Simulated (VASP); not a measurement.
## Sr2MnSi2O7: energy above the lowest point against volume scale, fitted and tested on a withheld row

System: Sr2MnSi2O7, 4 Sr, 2 Mn, 4 Si and 14 O in the cell, space group P-42_1m. From the study “Sr2MnSi2O7: structure and properties in VASP”.

Method: LDA, DFT+U (Mn d 3 eV), spin-polarised from a ferromagnetic start; plane waves and PAW (Sr_sv, Mn_pv, Si, O) (VASP 6.6.1). Settings shared by all rows: PAW release LDA 64, 3×3×5 k-mesh, ENCUT 520 eV, ISMEAR 0, SIGMA 0.05 eV, starting moments on Mn, O, Si and Sr, summing to 9.336 μB. The run is spin-polarised, with a total moment of 10.00 μB a cell. Semilocal functionals usually underestimate gaps. Spin-orbit coupling is left out; it would split some degenerate bands. Only the typed magnetic starts were tried, so the magnetic ground state may differ and with it the other results. Only ferromagnetic starts were used, while the crystal orders antiferromagnetically, so what depends on the order belongs to another state. No search among competing phases was made, and a listed structure need not be the one stable at ambient conditions. All values are for a static lattice at zero temperature.

Results; the value marked ? is withheld:

| volume scale | energy above the lowest point (meV/atom) |
| --- | --- |
| 0.94 | 25.63 |
| 0.96 | 11.19 |
| 0.98 | 2.83 |
| 1 | 0.00 |
| 1.02 | ? |
| 1.04 | 8.69 |
| 1.06 | 19.28 |

What energy above the lowest point should the row at volume scale = 1.02 hold? Fit a suitable law to the other rows.

**Law.** Energy against volume follows the Birch–Murnaghan form, which is a polynomial in the Eulerian strain: third order, a cubic in t = (V/1)^(−2/3) − 1. In symbols, E = c0 + c1 t + c2 t² + c3 t³, with energy above the lowest point in meV/atom.

**Fit.** Least squares on 6 rows gives c0 = -8.9730e-4, c1 = 20.8027, c2 = 13891.1 and c3 = 1633.5.

| volume scale | t | computed | fit | computed − fit |
| --- | --- | --- | --- | --- |
| 0.94 | 0.042113 | 25.63 | 25.633 | -0.003 |
| 0.96 | 0.027588 | 11.19 | 11.180 | 0.010 |
| 0.98 | 0.01356 | 2.83 | 2.839 | -0.009 |
| 1 | 0 | 0.00 | -0.001 | 0.001 |
| 1.04 | -0.025808 | 8.69 | 8.687 | 0.003 |
| 1.06 | -0.038101 | 19.28 | 19.282 | -0.002 |

The slope vanishes at t = -7.49e-4, so the minimum lies at V = 1 × (1 + t)^(−3/2) = 1.001.

Shape and fractional positions are held, so this modulus can lie above that of a cell free to relax.

**Prediction.** At volume scale = 1.02, t = -0.013115, so the law predicts 2.112 meV/atom. The computed value is 2.12 meV/atom, 0.008 above the prediction. The row lies between fitted rows, so this is an interpolation. The miss is 1.4 times the rms residual of the fit, 0.006.

Measured cost of this study's runs, whether or not they are used above (VASP, SCF, LDA+U, spin-polarised, Sr2MnSi2O7, 24 atoms, k-mesh 3×3×5, cutoff 520 eV): 7 runs, 3.6 to 5.1 min each, on 8 MPI ranks of Intel Xeon 6975P-C (Granite Rapids), shared host.

[Hosts, paths, dates, database ids (printed as entryN), source tags and the programs' standing remarks are cut or masked in the printed files.]

[A measured line is paired with the nearest computed mode of its activity, which favours agreement.]

[In band tables of VASP the shares of atoms and orbitals are scaled to a sum of 1 inside the atoms' spheres.]
